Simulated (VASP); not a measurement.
Runs of VASP 6.6.1 on TaCu2N2. The cell holds a slab with vacuum, 5 atoms: a = 3.136 Å, b = 3.136 Å, c = 20.813 Å, α = 90.00°, β = 90.00°, γ = 120.00°. 

```tsv
task	level	cell	smearing	atoms held fixed (from 0)	gap on the mesh (eV)	largest force (eV/Å)
work function	PBE	the (0 0 1) slab of TaCuN2, cut from the database cell, not relaxed	gaussian 0.05 eV	-	none	(a)
relaxation of the atoms	PBE+dDsC	atoms relaxed from: the (0 0 1) slab of TaCuN2, cut from the database cell, not relaxed	gaussian 0.05 eV	[0, 2]	none	-
single point	PBE	the (0 0 1) slab of TaCuN2, cut from the database cell, not relaxed	fermi-dirac 0.05 eV	-	none	6.10
relaxation of the atoms	BEEF-vdW	atoms relaxed from: the (0 0 1) slab of TaCuN2, cut from the database cell, not relaxed	gaussian 0.05 eV	[0, 2]	none	-
```

Alike in all rows: potentials or basis VASP PAW PBE potentials, release 64 (Cu, N, Ta_pv); no spin polarisation; k mesh 10 × 10 × 1; cutoff (eV) 520.

Task: Fill in the values left out.

Result: (a) 6.09.

Caveats: the run has no spin polarisation; the PAW data sets were made with another functional, which shifts forces and pressure a little (some runs).

A k mesh can miss the band edges, and the runs leave out spin-orbit coupling on Ta.

A gap of «none» marks a metal or a gap under the smearing width.

Time and hardware: 4 timed runs behind this took 1.9 to 50 min of wall time each, on one MPI rank of Intel Xeon Platinum 8259CL (Skylake/Cascade Lake). Of these: PBE single point, 2.3 min; BEEF-vdW relaxation, 50 min. Launch command: `mpirun -np 1 vasp_std > vasp.out`. The times give a sense of scale, and aren't a controlled comparison. The hosts were shared with other jobs, which can slow a run.
